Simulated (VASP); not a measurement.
Input of a VASP 6.6.1 run:

The input POSCAR:

```
Be3N2
1.0
    2.8177800000      0.0000000000      0.0000000000
   -1.4088900000      2.4402700000      0.0000000000
    0.0000000000      0.0000000000      4.6670200000
Be N
3 2
Direct
    0.0000000000      0.0000000000      0.0000000000
    0.6666666667      0.3333333333      0.6496300000
    0.3333333333      0.6666666667      0.3503700000
    0.3333333333      0.6666666667      0.7470600000
    0.6666666667      0.3333333333      0.2529400000
```

The input INCAR.step1:

```
SYSTEM = Be3N2
PREC = Accurate
ENCUT = 600
ISMEAR = 0
SIGMA = 0.01
LREAL = .False.
LASPH = .True.
NELM = 100
GGA = PE
ALGO = Normal
EDIFF = 1E-4
LWAVE = .True.
LCHARG = .False.
```

Contents of INCAR.step2:

```
SYSTEM = Be3N2
PREC = Accurate
ENCUT = 600
EDIFF = 1E-6
ISMEAR = 0
SIGMA = 0.01
LREAL = .False.
LASPH = .True.
NELM = 100
ALGO = Normal
ISIF = 3
LWAVE = .False.
LCHARG = .False.
METAGGA = R2SCAN
LMIXTAU = .True.
IBRION = 2
NSW = 60
EDIFFG = -0.01
ISTART = 1
```

Contents of KPOINTS:

```
regular mesh
0
Gamma
  7 7 4
  0 0 0
```

Potentials or basis: VASP PAW PBE potentials, release 64 (Be, N).

Command:

```bash
$ cat potpaw_PBE.64/Be/POTCAR potpaw_PBE.64/N/POTCAR > POTCAR
$ cp INCAR.step1 INCAR
$ mpirun -np 1 vasp_std > vasp.out
$ cp INCAR.step2 INCAR
$ mpirun -np 1 vasp_std > vasp.out
```

(1) Estimate the band gap on the k mesh.

(2) What does it give for the relaxed volume?

(3) Predict the relaxed cell.

(4) Predict the space group after relaxing (to 0.05 Å).

## Answers

(1) 5.28 eV, indirect (least direct gap 7.04 eV).

(2) 6.36 Å³/atom.

(3) a = 2.807 Å, b = 2.807 Å, c = 4.661 Å, α = 90.00°, β = 90.00°, γ = 120.00°.

(4) P-3m1 (No. 164).

Caveat: the PAW data sets were made with another functional, which shifts forces and pressure a little; an odd mesh through Γ misses points on the zone boundary, where band edges often lie.

Time and hardware: the r2SCAN cell relaxation behind this (5 atoms in its input) needed 4.2 min of wall time on one MPI rank of AMD EPYC 7R13 (Zen 3). The host was shared with other jobs.
